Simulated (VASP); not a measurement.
A run of VASP 6.6.1:

File INCAR:

```
ALGO = Fast
EDIFF = 1E-6
ENCUT = 520
GGA = PE
ISIF = 2
ISMEAR = 0
LASPH = T
LCHARG = F
LREAL = F
LWAVE = F
NBANDS = 15
NELM = 100
PREC = Accurate
SIGMA = 0.05
```

KPOINTS

```
k-points
0
Gamma
  7 7 7
```

Contents of POSCAR:

```
CSO
1.0
    3.2939890256      1.9017854506      2.0235195782
   -3.2939890256      1.9017854506      2.0235195782
    0.0000000000     -3.8035709013      2.0235195782
S O C
1 1 1
Cartesian
    0.0000000000     -0.0000000001      3.2841965577
    0.0000000000     -0.0000000001      6.0189164914
    0.0000000000     -0.0000000001      4.8425029143
```

Potentials or basis: VASP PAW PBE potentials, release 64 (S, O, C).

Command:

```bash
$ cat potpaw_PBE.64/S/POTCAR potpaw_PBE.64/O/POTCAR potpaw_PBE.64/C/POTCAR > POTCAR
$ mpirun -np 1 vasp_std > vasp.out
```

Hardware: 1 thread of AMD EPYC 9R45 96-Core Processor (Zen 5), on a shared host.

**Question.** How long does it take, and how much memory?

**Answer.** Wall time 24 s on 1 thread of AMD EPYC 9R45 96-Core Processor (Zen 5) (shared host), peak memory 0.17 GiB. Counts: scf iterations 15, k points 44.
